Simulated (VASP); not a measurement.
# YAl3 (Pm-3m) in VASP: notebook

Runs on YAl3. Level: r2SCAN. Tasks: single point.

Everything below comes from runs of VASP 6.6.1. Logs are shortened: lines on timing, memory, paths and dates and some standing lists are left out, and cuts for length are marked.

## (1) The cell of the first run

Symmetry: Pm-3m, No. 221, cubic system. The conventional cell has a = 4.240 Å, b = 4.240 Å, c = 4.240 Å, α = 90.00°, β = 90.00°, γ = 90.00°. Y (site symmetry m-3m) has 12 Al at 3.00 Å within 3.9 Å. Within 3.9 Å of Al (site symmetry 4/mmm) lie 4 Y at 3.00 Å and 8 Al at 3.00 Å.

## (2) Single point, r2SCAN

Contents of POSCAR:

```
YAl3
1.0
    4.2400305600      0.0000000000      0.0000000000
    0.0000000000      4.2400305600      0.0000000000
    0.0000000000      0.0000000000      4.2400305600
Y Al
1 3
Direct
    0.0000000000      0.0000000000      0.0000000000
    0.0000000000      0.5000000000      0.5000000000
    0.5000000000      0.5000000000      0.0000000000
    0.5000000000      0.0000000000      0.5000000000
```

Contents of INCAR.step1:

```
SYSTEM = YAl3
PREC     = Accurate       ! precision mode
ENCUT    = 550            ! plane-wave cutoff, eV
ISMEAR   = -1             ! smearing method
SIGMA    = 0.1            ! smearing width, eV
LREAL    = .FALSE.        ! projectors in reciprocal space
LASPH    = .TRUE.         ! aspherical terms in the spheres
NELM     = 120            ! most SCF steps
NBANDS   = 18             ! bands
GGA      = PE             ! functional
ALGO     = Normal         ! electronic algorithm
EDIFF    = 1E-5           ! SCF threshold, eV
LWAVE    = .TRUE.         ! write WAVECAR
LCHARG   = .FALSE.        ! write CHGCAR
GGA_COMPAT= .FALSE.
```

Contents of INCAR.step2:

```
SYSTEM = YAl3
PREC     = Accurate       ! precision mode
ENCUT    = 550            ! plane-wave cutoff, eV
EDIFF    = 1E-6           ! SCF threshold, eV
ISMEAR   = -1             ! smearing method
SIGMA    = 0.1            ! smearing width, eV
LREAL    = .FALSE.        ! projectors in reciprocal space
LASPH    = .TRUE.         ! aspherical terms in the spheres
NELM     = 120            ! most SCF steps
ALGO     = Normal         ! electronic algorithm
ISIF     = 2              ! what is computed and relaxed
LWAVE    = .FALSE.        ! write WAVECAR
LCHARG   = .FALSE.        ! write CHGCAR
METAGGA  = R2SCAN         ! meta-GGA
LMIXTAU  = .TRUE.       
NBANDS   = 18             ! bands
ISTART   = 1            
GGA_COMPAT= .FALSE.
```

Contents of KPOINTS:

```
regular mesh
0
G
  4 4 4
  0 0 0
```

Potentials or basis: VASP PAW PBE potentials, release 64 (Y_sv, Al).

Started as:

```console
cat potpaw_PBE.64/Y_sv/POTCAR potpaw_PBE.64/Al/POTCAR > POTCAR
cp INCAR.step1 INCAR
mpirun -np 1 vasp_std > vasp.out
cp INCAR.step2 INCAR
mpirun -np 1 vasp_std > vasp.out
```

OUTCAR:

```text
SYSTEM = YAl3
   PREC = Accurate
   ENCUT = 550
   EDIFF = 1E-6
   ISMEAR = -1
   LREAL = .FALSE.
   LASPH = .TRUE.
   NELM = 120
   ISIF = 2
   METAGGA = R2SCAN
   ISTART = 1

 ion  position               nearest neighbor table
   1  0.000  0.000  0.000-   2 3.00   3 3.00   4 3.00   2 3.00   4 3.00   2 3.00   3 3.00   2 3.00
                             3 3.00   4 3.00   4 3.00   3 3.00
   2  0.000  0.500  0.500-   1 3.00   3 3.00   4 3.00   1 3.00   3 3.00   1 3.00   4 3.00   1 3.00
                             3 3.00   4 3.00   3 3.00   4 3.00
   3  0.500  0.500  0.000-   1 3.00   2 3.00   4 3.00   2 3.00   4 3.00   1 3.00   4 3.00   4 3.00
                             1 3.00   2 3.00   2 3.00   1 3.00
   4  0.500  0.000  0.500-   1 3.00   2 3.00   3 3.00   1 3.00   3 3.00   2 3.00   3 3.00   3 3.00
                             1 3.00   2 3.00   1 3.00   2 3.00

  LATTYP: Found a simple cubic cell.
 ALAT       =     4.2400305600

  Lattice vectors:

 A1 = (   4.2400305600,   0.0000000000,   0.0000000000)
 A2 = (   0.0000000000,   4.2400305600,   0.0000000000)
 A3 = (   0.0000000000,   0.0000000000,   4.2400305600)

Analysis of symmetry for initial positions (statically):
=====================================================================
 Subroutine PRICEL returns:
 Original cell was already a primitive cell.

 Routine SETGRP: Setting up the symmetry group for a
 simple cubic supercell.

 Subroutine GETGRP returns: Found 48 space group operations
 (whereof 48 operations were pure point group operations)
 out of a pool of 48 trial point group operations.

The static configuration has the point symmetry O_h .

Analysis of symmetry for dynamics (positions and initial velocities):
=====================================================================
 Subroutine PRICEL returns:
 Original cell was already a primitive cell.

 Routine SETGRP: Setting up the symmetry group for a
 simple cubic supercell.

 Subroutine GETGRP returns: Found 48 space group operations
 (whereof 48 operations were pure point group operations)
 out of a pool of 48 trial point group operations.

The dynamic configuration has the point symmetry O_h .

 Subroutine INISYM returns: Found 48 space group operations
 (whereof 48 operations are pure point group operations),
 and found     1 'primitive' translations

----------------------------------------------------------------------------------------

                                     Primitive cell

  volume of cell :      76.2267

  direct lattice vectors                    reciprocal lattice vectors
     4.240030560  0.000000000  0.000000000     0.235847357  0.000000000  0.000000000
     0.000000000  4.240030560  0.000000000     0.000000000  0.235847357  0.000000000
     0.000000000  0.000000000  4.240030560     0.000000000  0.000000000  0.235847357

  length of vectors
     4.240030560  4.240030560  4.240030560     0.235847357  0.235847357  0.235847357

  position of ions in fractional coordinates (direct lattice)
     0.000000000  0.000000000  0.000000000
     0.000000000  0.500000000  0.500000000
     0.500000000  0.500000000  0.000000000
     0.500000000  0.000000000  0.500000000

  ion indices of the primitive-cell ions
   primitive index   ion index
                 1           1
                 2           2
                 3           3
                 4           4

----------------------------------------------------------------------------------------

 KPOINTS: regular mesh

Automatic generation of k-mesh.
 Grid dimensions read from file:
 generate k-points for:    4    4    4

 Generating k-lattice:

  Cartesian coordinates                     Fractional coordinates (reciprocal lattice)
     0.058961839  0.000000000  0.000000000     0.250000000  0.000000000  0.000000000
     0.000000000  0.058961839  0.000000000     0.000000000  0.250000000  0.000000000
     0.000000000  0.000000000  0.058961839     0.000000000  0.000000000  0.250000000

  Length of vectors
     0.058961839  0.058961839  0.058961839

  Shift w.r.t. Gamma in fractional coordinates (k-lattice)
     0.000000000  0.000000000  0.000000000

 Subroutine IBZKPT returns following result:
 ===========================================

 Found     10 irreducible k-points:

 Following reciprocal coordinates:
            Coordinates               Weight
  0.000000  0.000000  0.000000      1.000000
  0.250000  0.000000  0.000000      6.000000
  0.500000  0.000000  0.000000      3.000000
  0.250000  0.250000  0.000000     12.000000
  0.500000  0.250000  0.000000     12.000000
  0.500000  0.500000  0.000000      3.000000
  0.250000  0.250000  0.250000      8.000000
  0.500000  0.250000  0.250000     12.000000
  0.500000  0.500000  0.250000      6.000000
  0.500000  0.500000  0.500000      1.000000
   k-points           NKPTS =     10   k-points in BZ     NKDIM =     10   number of bands    NBANDS=     18
   number of dos      NEDOS =    301   number of ions     NIONS =      4
   total plane-waves  NPLWV =  32768
   dimension x,y,z NGX =    32 NGY =   32 NGZ =   32
   dimension x,y,z NGXF=    64 NGYF=   64 NGZF=   64
   ions per type =               1   3
   NGX,Y,Z   is equivalent  to a cutoff of  12.55, 12.55, 12.55 a.u.
   NGXF,Y,Z  is equivalent  to a cutoff of  25.09, 25.09, 25.09 a.u.
 SYSTEM =  YAl3
   PREC   = accura    normal or accurate (medium, high low for compatibility)
   ISTART =      1    job   : 0-new  1-cont  2-samecut
   ICHARG =      0    charge: 1-file 2-atom 10-const
   ISPIN  =      1    spin polarized calculation?
   LNONCOLLINEAR =      F non collinear calculations
   LSORBIT =      F    spin-orbit coupling
   LASPH  =      T    aspherical Exc in radial PAW
   ENCUT  =  550.0 eV  40.42 Ry    6.36 a.u.   8.11  8.11  8.11*2*pi/ulx,y,z
   NELM   =    120;   NELMIN=  2; NELMDL=  0     # of ELM steps
   EDIFF  = 0.1E-05   stopping-criterion for ELM
   LREAL  =      F    real-space projection
   EDIFFG = 0.1E-04   stopping-criterion for IOM
   NSW    =      0    number of steps for IOM
   IBRION =     -1    ionic relax: 0-MD 1-quasi-New 2-CG
   NFREE  =      0    steps in history (QN), initial steepest desc. (CG)
   ISIF   =      2    stress and relaxation
   ISYM   =      2    0-nonsym 1-usesym 2-fastsym
   POTIM  = 0.5000    time-step for ionic-motion
   TEBEG  =    0.0;   TEEND  =   0.0 temperature during run
   PSTRESS=    0.0 pullay stress
   NELECT =      20.0000    total number of electrons
   NUPDOWN=      -1.0000    fix difference up-down
   EMIN   =  10.00;   EMAX   =-10.00  energy-range for DOS
   EFERMI =   0.00;   METHOD = LEGACY
   ISMEAR =    -1;   SIGMA  =   0.10  broadening in eV -4-tet -1-fermi 0-gaus
   EFERMI_NEDOS =   21; number of points for ismear=-14 and -15
   IALGO  =     38    algorithm
   IMIX   =      4    mixing-type and parameters
     AMIX     =   0.40;   BMIX     =  1.00
     AMIX_MAG =   1.60;   BMIX_MAG =  1.00
  volume/ion in A,a.u.               =      19.06       128.60
  Fermi-wavevector in a.u.,A,eV,Ry     =   1.048051  1.980530 14.944794  1.098411
  Thomas-Fermi vector in A             =   2.182957
   LORBIT       =      0    0 simple, 1 ext, 2 COOP (PROOUT), +10 PAW based schemes
   METAGGA = R2SCAN    functional components
   LHFCALC =     F    Hartree Fock is set to
   AEXX    =    0.0000 exact exchange contribution
   IVDW    =     0    specifies the selected vdW correction
   LEPSILON=     F    determine dielectric tensor
   LRPA    =     F    only Hartree local field effects (RPA)
 non-spin polarized calculation
  energy-cutoff  :      550.00
  volume of cell :       76.23
 maximum number of plane-waves:      2272
   NGX = 17   NGY = 17   NGZ = 17

 number of electron      20.0000003 magnetization

 Free energy of the ion-electron system (eV)
  ---------------------------------------------------
  ext. energy  EPLUGINS =         0.00000000
  ---------------------------------------------------
  free energy    TOTEN  =       -42.16625207 eV

  energy without entropy =      -42.07211936  energy(sigma->0) =      -42.11918571

 E-fermi :   6.5138     XC(G=0): -10.9159

 val. band max:        6.5075907988   @ k =   0.5000   0.2500   0.2500
 cond. band min:       6.5644375386   @ k =   0.2500   0.2500   0.0000
 fundamental gap:      0.0568467399
 Fermi energy:         6.5137503980

 k-point     1 :       0.0000    0.0000    0.0000
  band No.  band energies     occupation
      1     -36.7905      2.00000
      2     -16.2649      2.00000
      3     -16.2649      2.00000
      4     -16.2649      2.00000
      5      -3.4415      2.00000
      6       3.5144      2.00000
[... 10 lines left out ...]
     17      11.1890      0.00000
     18      12.4766      0.00000

 k-point     2 :       0.2500    0.0000    0.0000
  band No.  band energies     occupation
      1     -36.7886      2.00000
      2     -16.3193      2.00000
      3     -16.2602      2.00000
      4     -16.2602      2.00000
      5      -2.8323      2.00000
      6       1.4262      2.00000
[... 10 lines left out ...]
     17      12.5050      0.00000
     18      12.9783      0.00000

 k-point     3 :       0.5000    0.0000    0.0000
  band No.  band energies     occupation
      1     -36.7867      2.00000
      2     -16.3727      2.00000
      3     -16.2555      2.00000
      4     -16.2555      2.00000
      5      -1.4092      2.00000
      6      -0.7787      2.00000
[... 10 lines left out ...]
     17      11.6442      0.00000
     18      12.1978      0.00000

 k-point     4 :       0.2500    0.2500    0.0000
  band No.  band energies     occupation
      1     -36.7868      2.00000
      2     -16.3148      2.00000
      3     -16.3100      2.00000
      4     -16.2556      2.00000
      5      -2.2675      2.00000
      6       1.8257      2.00000
[... 81 lines left out ...]
      4     -16.2971      2.00000
      5      -0.6527      2.00000
      6       0.3764      2.00000
[... 10 lines left out ...]
     17      12.4394      0.00000
     18      13.2190      0.00000

 k-point     9 :       0.5000    0.5000    0.2500
  band No.  band energies     occupation
      1     -36.7815      2.00000
      2     -16.3467      2.00000
      3     -16.3467      2.00000
      4     -16.2928      2.00000
      5       0.1335      2.00000
      6       1.2304      2.00000
[... 10 lines left out ...]
     17      11.5770      0.00000
     18      14.1391      0.00000

 k-point    10 :       0.5000    0.5000    0.5000
  band No.  band energies     occupation
      1     -36.7798      2.00000
      2     -16.3385      2.00000
      3     -16.3385      2.00000
      4     -16.3385      2.00000
      5       1.3778      2.00000
      6       1.3778      2.00000
[... 10 lines left out ...]
     17      12.5638      0.00000
     18      16.5391      0.00000

------------------------ aborting loop because EDIFF is reached ----------------------------------------

  FORCE on cell =-STRESS in cart. coord.  units (eV):
  Direction    XX          YY          ZZ          XY          YZ          ZX
  --------------------------------------------------------------------------------------
  -------------------------------------------------------------------------------------
  Total        0.2518567      0.2518567      0.2518567     -0.0000000     -0.0000000     -0.0000000
  in kB        5.2936729      5.2936729      5.2936729     -0.0000000     -0.0000000     -0.0000000
  external PRESSURE =       5.2936729 kB  Pullay stress =       0.0000000 kB

 VOLUME and BASIS-vectors are now :
 -----------------------------------------------------------------------------
  energy-cutoff  :      550.00
  volume of cell :       76.23
      direct lattice vectors                 reciprocal lattice vectors
     4.240030560  0.000000000  0.000000000     0.235847357  0.000000000  0.000000000
     0.000000000  4.240030560  0.000000000     0.000000000  0.235847357  0.000000000
     0.000000000  0.000000000  4.240030560     0.000000000  0.000000000  0.235847357

 POSITION                                       TOTAL-FORCE (eV/Angst)
 -----------------------------------------------------------------------------------
      0.00000      0.00000      0.00000         0.000000      0.000000      0.000000
      0.00000      2.12002      2.12002         0.000000      0.000000      0.000000
      2.12002      2.12002      0.00000         0.000000      0.000000      0.000000
      2.12002      0.00000      2.12002         0.000000      0.000000      0.000000
 -----------------------------------------------------------------------------------
    total drift:                               -0.000000      0.000000      0.000000

  FREE ENERGIE OF THE ION-ELECTRON SYSTEM (eV)
  ---------------------------------------------------
  free  energy   TOTEN  =       -42.1662520674 eV

  energy  without entropy=      -42.0721193599  energy(sigma->0) =      -42.11918571
```

Run time: 47 s. Hardware: 1 thread of Intel Xeon 8481C, shared host; peak memory 0.2 GiB.

What came out:

```
Free energy            : -42.1663 eV
Pressure               : 0.5 GPa
Band gap on the k mesh : zero (bands 10 and 11 overlap by 2.84 eV)
```

Levels at points of the mesh, in eV from the Fermi level:
```tsv
k point	band 6	band 7	band 8	band 9	band 10	band 11	band 12	band 13	band 14	band 15
(0.00, 0.00, 0.00)	-3.00	-3.00	-1.66	-1.66	-1.66	1.84	1.84	1.84	1.88	4.68
(0.50, 0.00, 0.00)	-7.29	-1.94	-1.94	-1.75	0.32	1.23	1.23	1.68	2.40	3.10
(0.50, 0.50, 0.00)	-5.40	-5.40	-4.29	-0.68	-0.68	1.06	1.61	3.13	3.22	3.22
(0.50, 0.50, 0.50)	-5.14	-5.14	-4.41	-2.52	-2.52	-2.52	1.91	4.11	4.11	6.05
```

Caveat: the k points lie up to 0.37 Å⁻¹ apart, too coarse for converged energies and pressures of a metal; the PAW data sets were made with another functional, which shifts forces and pressure a little.

## (3) Single point, r2SCAN

POSCAR is that of step 2.

Contents of INCAR.step1:

```
SYSTEM = YAl3
PREC = Accurate
ENCUT = 550
ISMEAR = -1
SIGMA = 0.1
LREAL = .False.
LASPH = .True.
NELM = 120
NBANDS = 18
GGA = PE
ALGO = Normal
EDIFF = 1E-5
LWAVE = .True.
LCHARG = .False.
GGA_COMPAT = .False.
```

Contents of INCAR.step2:

```
SYSTEM = YAl3
PREC = Accurate
ENCUT = 550
EDIFF = 1E-6
ISMEAR = -1
SIGMA = 0.1
LREAL = .False.
LASPH = .True.
NELM = 120
ALGO = Normal
ISIF = 2
LWAVE = .False.
LCHARG = .True.
METAGGA = R2SCAN
LMIXTAU = .True.
LELF = .True.
LVHAR = .True.
NBANDS = 18
ISTART = 1
GGA_COMPAT = .False.
```

Contents of KPOINTS:

```
regular mesh
0
Gamma
  5 5 5
  0 0 0
```

Potentials or basis: VASP PAW PBE potentials, release 64 (Y_sv, Al).

Started as:

```console
cat potpaw_PBE.64/Y_sv/POTCAR potpaw_PBE.64/Al/POTCAR > POTCAR
cp INCAR.step1 INCAR
mpirun -np 1 vasp_std > vasp.out
cp INCAR.step2 INCAR
mpirun -np 1 vasp_std > vasp.out
```

Run time: 78 s. Hardware: 1 thread of Intel Xeon 8481C, shared host; peak memory 0.2 GiB.

It converged, with:

* Free energy: -42.3022 eV
* Pressure: 0.1 GPa
* Band gap on the k mesh: zero (bands 10 and 11 overlap by 2.97 eV)

Levels at points of the mesh, in eV from the Fermi level:
```tsv
k point	band 7	band 8	band 9	band 10	band 11	band 12	band 13	band 14
(0.00, 0.00, 0.00)	-3.12	-1.78	-1.78	-1.78	1.72	1.72	1.72	1.77
```

Caveat: the PAW data sets were made with another functional, which shifts forces and pressure a little.

The gap in the log of VASP goes by the Fermi energy; the results here count the filled bands.